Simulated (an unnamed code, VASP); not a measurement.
# GePd in two plane-wave programs

One calculation is typed for both programs; each brings its own data sets. How far apart do they land? The cell is taken from a series of runs on this material, whose earlier steps may have relaxed, scaled, displaced or heated it; both programs get it as it stands.

Main program and level: unnamed code; plane waves, with VASP 6.6.1 beside it; PBE.

**1. Starting point**

Symmetry: Pnma, No. 62, orthorhombic system. Conventional cell: a = 5.851 Å, b = 3.575 Å, c = 6.346 Å, α = 90.00°, β = 90.00°, γ = 90.00°. Nearest to Ge lie 3 Pd at 2.39 to 2.59 Å. Pd has 3 Ge at 2.39 to 2.59 Å nearest. Farther neighbours are not listed.

As a file:

```xyz
16
Lattice="0.0000 3.5747 6.3457 -5.8506 3.5747 0.0000 -5.8506 -3.5747 0.0000" Properties=species:S:1:pos:R:3 pbc="T T T"
Ge   -1.1116    2.6810    3.6488
Ge   -6.9623    2.6810    3.6488
Ge   -4.7390    0.8937    2.6969
Ge  -10.5897    0.8937    2.6969
Ge   -1.8137    0.8937    0.4759
Ge   -7.6643    0.8937    0.4759
Ge   -4.0369    2.6810    5.8698
Ge   -9.8876    2.6810    5.8698
Pd   -5.8799   -0.8937    1.0534
Pd   -5.8799    2.6810    1.0534
Pd   -5.8214    0.8937    5.2923
Pd   -5.8214    4.4684    5.2923
Pd   -2.8961    0.8937    4.2263
Pd   -8.7467    0.8937    4.2263
Pd   -2.9546    2.6810    2.1195
Pd   -8.8052    2.6810    2.1195
```

**2. VASP: single point, PBE**

With cell and atoms fixed, the geometry can't cause a difference; cores, projectors, grids and the points listed under the comparison can.

Lines of VASP's logs that name or quote its potential files are left out.

INCAR reads:

```
SYSTEM = GePd
PREC = Accurate
ENCUT = 410
EDIFF = 1E-06
NELM = 120
ISMEAR = -1
SIGMA = 0.08
LREAL = .FALSE.
ALGO = Normal
GGA = PE
NBANDS = 119
LASPH = .TRUE.
LORBIT = 11
LWAVE = .FALSE.
LCHARG = .FALSE.
ISIF = 2
GGA_COMPAT = .FALSE.
KPAR = 4
```

POSCAR reads:

```
GePd
1.0
    0.0000000000      3.5746851386      6.3457280122
   -5.8506458766      3.5746851386      0.0000000000
   -5.8506458766     -3.5746851386      0.0000000000
Ge Pd
8 8
Direct
    0.5750000000      0.1825000000      0.0075000000
    0.5750000000      0.6825000000      0.5075000000
    0.4250000000      0.3175000000      0.4925000000
    0.4250000000      0.8175000000      0.9925000000
    0.0750000000      0.2425000000      0.0675000000
    0.0750000000      0.7425000000      0.5675000000
    0.9250000000      0.2575000000      0.4325000000
    0.9250000000      0.7575000000      0.9325000000
    0.1660000000      0.2945000000      0.7105000000
    0.1660000000      0.7945000000      0.2105000000
    0.8340000000      0.2055000000      0.7895000000
    0.8340000000      0.7055000000      0.2895000000
    0.6660000000      0.0395000000      0.4555000000
    0.6660000000      0.5395000000      0.9555000000
    0.3340000000      0.4605000000      0.0445000000
    0.3340000000      0.9605000000      0.5445000000
```

KPOINTS reads:

```
Automatic mesh
0
Gamma
6 6 6
0 0 0
```

The projector-augmented-wave data sets are Ge_d and Pd (PBE family, release 64).

Started as:

```bash
$ mpirun -np 4 vasp_std
```

Numbers of over 12 decimals in the logs are rounded to 6 here.

The program printed:

```text
[banner, memory and clock lines left out]
running    4 mpi-ranks, on    1 nodes
 distrk:  each k-point on    1 cores,    4 groups
 distr:  one band on    1 cores,    1 groups

 POSCAR found type information on POSCAR GePd
 POSCAR found :  2 types and      16 ions
 LDA part: xc-table for (Slater+PW92), standard interpolation
 POSCAR, INCAR and KPOINTS ok, starting setup
 FFT: planning ... GRIDC
 FFT: planning ... GRID_SOFT
 FFT: planning ... GRID
 WAVECAR not read
 entering main loop
       N       E                     dE             d eps       ncg     rms          rms(c)
DAV:   1     0.290362524350E+04    0.29036E+04   -0.60944E+04 14429   0.363E+03
DAV:   2     0.508636445749E+03   -0.23950E+04   -0.22719E+04 10948   0.107E+03
DAV:   3    -0.336099951623E+02   -0.54225E+03   -0.50648E+03 11162   0.257E+02
DAV:   4    -0.843465230829E+02   -0.50737E+02   -0.48341E+02 12633   0.909E+01
DAV:   5    -0.862587826242E+02   -0.19123E+01   -0.18970E+01 12056   0.188E+01    0.215E+01
DAV:   6    -0.844301134094E+02    0.18287E+01   -0.10198E+01 13535   0.126E+01    0.104E+01
DAV:   7    -0.839859262147E+02    0.44419E+00   -0.16220E+00 11842   0.692E+00    0.602E+00
DAV:   8    -0.838764201127E+02    0.10951E+00   -0.41766E-01 12770   0.242E+00    0.888E-01
DAV:   9    -0.838701835231E+02    0.62366E-02   -0.47137E-02 14545   0.137E+00    0.374E-01
DAV:  10    -0.838694863200E+02    0.69720E-03   -0.84065E-03 11664   0.399E-01    0.105E-01
DAV:  11    -0.838695868512E+02   -0.10053E-03   -0.10158E-03 12197   0.159E-01    0.501E-02
DAV:  12    -0.838696137808E+02   -0.26930E-04   -0.80635E-05 13656   0.436E-02    0.138E-02
DAV:  13    -0.838696090726E+02    0.47082E-05   -0.10955E-05 10108   0.144E-02    0.434E-03
DAV:  14    -0.838696084543E+02    0.61837E-06   -0.15039E-06  6962   0.470E-03
   1 F= -.83869608E+02 E0= -.83823283E+02  d E =-.926507E-01
```

Parts of OUTCAR (step 2):

```text
ion  position               nearest neighbor table
   1  0.575  0.182  0.008-  15 2.39  14 2.59  13 2.59  12 2.68  11 2.68   9 2.81
   2  0.575  0.682  0.508-  16 2.39  13 2.59  14 2.59  11 2.68  12 2.68  10 2.81
   3  0.425  0.318  0.492-  13 2.39  16 2.59  15 2.59  10 2.68   9 2.68  11 2.81
   4  0.425  0.818  0.992-  14 2.39  15 2.59  16 2.59   9 2.68  10 2.68  12 2.81
   5  0.075  0.242  0.068-  11 2.39   9 2.59  10 2.59  16 2.68  15 2.68  14 2.81
   6  0.075  0.742  0.568-  12 2.39  10 2.59   9 2.59  15 2.68  16 2.68  13 2.81
   7  0.925  0.258  0.432-   9 2.39  11 2.59  12 2.59  14 2.68  13 2.68  16 2.81
   8  0.925  0.758  0.932-  10 2.39  12 2.59  11 2.59  13 2.68  14 2.68  15 2.81
   9  0.166  0.294  0.711-   7 2.39   5 2.59   6 2.59   4 2.68   3 2.68  11 2.76  12 2.76   1 2.81
                            15 3.11  16 3.11
  10  0.166  0.794  0.211-   8 2.39   6 2.59   5 2.59   3 2.68   4 2.68  12 2.76  11 2.76   2 2.81
                            15 3.11  16 3.11
  11  0.834  0.206  0.789-   5 2.39   7 2.59   8 2.59   2 2.68   1 2.68   9 2.76  10 2.76   3 2.81
                            13 3.11  14 3.11
  12  0.834  0.706  0.289-   6 2.39   8 2.59   7 2.59   1 2.68   2 2.68  10 2.76   9 2.76   4 2.81
                            13 3.11  14 3.11
  13  0.666  0.039  0.456-   3 2.39   2 2.59   1 2.59   8 2.68   7 2.68  16 2.76  15 2.76   6 2.81
                            11 3.11  12 3.11
  14  0.666  0.539  0.956-   4 2.39   1 2.59   2 2.59   7 2.68   8 2.68  15 2.76  16 2.76   5 2.81
                            11 3.11  12 3.11
  15  0.334  0.461  0.044-   1 2.39   4 2.59   3 2.59   6 2.68   5 2.68  14 2.76  13 2.76   8 2.81
                             9 3.11  10 3.11
  16  0.334  0.961  0.544-   2 2.39   3 2.59   4 2.59   5 2.68   6 2.68  13 2.76  14 2.76   7 2.81
                             9 3.11  10 3.11

  LATTYP: Found a face centered orthorhombic cell.
 ALAT       =     7.1493702772
 B/A-ratio  =     1.6366884494
 C/A-ratio  =     1.7751851607

 Subroutine GETGRP returns: Found  8 space group operations
 (whereof  2 operations were pure point group operations)

The static configuration has the point symmetry S_2 .
 The point group associated with its full space group is D_2h.

 Found     46 irreducible k-points:

   k-points           NKPTS =     46   k-points in BZ     NKDIM =     46   number of bands    NBANDS=    119

   dimension x,y,z NGX =    48 NGY =   48 NGZ =   48
   dimension x,y,z NGXF=    96 NGYF=   96 NGZF=   96

   ENCUT  =  410.0 eV  30.13 Ry    5.49 a.u.  12.02 11.32 11.32*2*pi/ulx,y,z

   NELECT =     192.0000    total number of electrons

 k-points in reciprocal lattice and weights: Automatic mesh
   0.00000000  0.00000000  0.00000000       0.005
   0.16666667  0.00000000  0.00000000       0.009
   0.33333333  0.00000000  0.00000000       0.009
   0.50000000  0.00000000  0.00000000       0.005
  -0.00000000  0.16666667  0.00000000       0.037
   0.33333333  0.16666667  0.00000000       0.037
   0.50000000  0.16666667  0.00000000       0.037
  -0.00000000  0.33333333  0.00000000       0.037
   0.16666667  0.33333333  0.00000000       0.019
[...]
0.33333333  0.50000000  0.50000000       0.009
   0.50000000  0.50000000  0.50000000       0.005

 average (electrostatic) potential at core
       1 -70.9339       2 -70.9339       3 -70.9339       4 -70.9339       5 -70.9339
       6 -70.9339       7 -70.9339       8 -70.9339       9 -72.7036      10 -72.7036
      11 -72.7036      12 -72.7036      13 -72.7036      14 -72.7036      15 -72.7036
      16 -72.7036

 E-fermi :   8.5918

 k-point     1 :       0.0000    0.0000    0.0000
  band No.  band energies     occupation
    ...
     93       6.5931      2.00000
     94       6.8318      2.00000
     95       7.7833      1.99992
     96       8.4134      1.80573
     97       8.5632      1.17641
     98       9.3427      0.00017
     99      10.8452      0.00000
    100      10.8452      0.00000
    101      10.8452      0.00000
    102      10.8452      0.00000
    ...

 k-point     2 :       0.1667    0.0000    0.0000
  band No.  band energies     occupation
    ...
     91       6.5524      2.00000
     92       6.5524      2.00000
     93       6.6655      2.00000
     94       6.8708      2.00000
     95       7.4838      2.00000
     96       8.7196      0.33666
     97       8.9596      0.01995
     98       9.4915      0.00003
     99      10.2375      0.00000
    100      10.2375      0.00000
    ...

 k-point     3 :       0.3333    0.0000    0.0000
  band No.  band energies     occupation
    ...
     91       6.6046      2.00000
     92       6.6046      2.00000
     93       6.6220      2.00000
     94       6.8498      2.00000
     95       7.4315      2.00000
     96       9.1557      0.00173
     97       9.4175      0.00007
     98       9.5113      0.00002
     99       9.5113      0.00002
    100       9.5113      0.00002
    ...

  Total        4.9308961      1.3814059      5.1743888      0.0000000      0.0000000      0.0000000
  in kB       29.7634572      8.3383251     31.2332074      0.0000000      0.0000000      0.0000000
  external PRESSURE =      23.1116632 kB  Pullay stress =       0.0000000 kB

  energy-cutoff  :      410.00
  volume of cell :      265.43
      direct lattice vectors                 reciprocal lattice vectors
     0.000000000  3.574685139  6.345728012     0.000000000  0.000000000  0.157586332
    -5.850645877  3.574685139  0.000000000    -0.085460650  0.139872459 -0.078793166
    -5.850645877 -3.574685139  0.000000000    -0.085460650 -0.139872459  0.078793166

 POSITION                                       TOTAL-FORCE (eV/Angst)
 -----------------------------------------------------------------------------------
     -1.11162      2.68101      3.64879         0.948049     -0.000000      0.475938
     -6.96227      2.68101      3.64879         0.948049      0.000000      0.475938
     -4.73902      0.89367      2.69693        -0.948049     -0.000000     -0.475938
    -10.58967      0.89367      2.69693        -0.948049     -0.000000     -0.475938
     -1.81370      0.89367      0.47593        -0.948049      0.000000      0.475938
     -7.66435      0.89367      0.47593        -0.948049      0.000000      0.475938
     -4.03695      2.68101      5.86980         0.948049     -0.000000     -0.475938
     -9.88759      2.68101      5.86980         0.948049      0.000000     -0.475938
     -5.87990     -0.89367      1.05339        -0.195483      0.000000      1.976485
     -5.87990      2.68101      1.05339        -0.195483      0.000000      1.976485
     -5.82139      0.89367      5.29234         0.195483     -0.000000     -1.976485
     -5.82139      4.46836      5.29234         0.195483     -0.000000     -1.976485
     -2.89607      0.89367      4.22625         0.195483      0.000000      1.976485
     -8.74672      0.89367      4.22625         0.195483      0.000000      1.976485
     -2.95458      2.68101      2.11947        -0.195483     -0.000000     -1.976485
     -8.80522      2.68101      2.11947        -0.195483     -0.000000     -1.976485
 -----------------------------------------------------------------------------------
    total drift:                                0.000000      0.000000      0.000000

  FREE ENERGIE OF THE ION-ELECTRON SYSTEM (eV)
  ---------------------------------------------------
  free  energy   TOTEN  =       -83.8696084543 eV

  energy  without entropy=      -83.7769577967  energy(sigma->0) =      -83.82328313

 total charge
# of ion       s       p       d       tot
------------------------------------------
    1        1.166   1.059  10.058  12.282
    2        1.166   1.059  10.058  12.282
    3        1.166   1.059  10.058  12.282
    4        1.166   1.059  10.058  12.282
    5        1.166   1.059  10.058  12.282
    6        1.166   1.059  10.058  12.282
    7        1.166   1.059  10.058  12.282
    8        1.166   1.059  10.058  12.282
    9        0.478   0.550   8.580   9.607
   10        0.478   0.550   8.580   9.607
   11        0.478   0.550   8.580   9.607
   12        0.478   0.550   8.580   9.607
   13        0.478   0.550   8.580   9.607
   14        0.478   0.550   8.580   9.607
   15        0.478   0.550   8.580   9.607
   16        0.478   0.550   8.580   9.607
--------------------------------------------------
tot         13.150  12.866 149.101 175.118

[... 3 further parts left out ...]
```

The run ends at a pressure of 2.31 GPa, with forces up to 2.0 eV/Å.

(Part 1 of 2 ends here.)

[Lines on the potential files, build, host, timing and source positions are cut from VASP's logs without a mark.]

[Logs are printed without paths, hosts, clocks, repeated set-up lines and the standing remarks that a program may print on its own settings, such as how far it seeks lower states.]

[Hosts, paths, dates, database ids (printed as entryN), source tags and the programs' standing remarks are cut or masked in the printed files.]

[VASP runs that did not converge can be left out without a line of their own.]
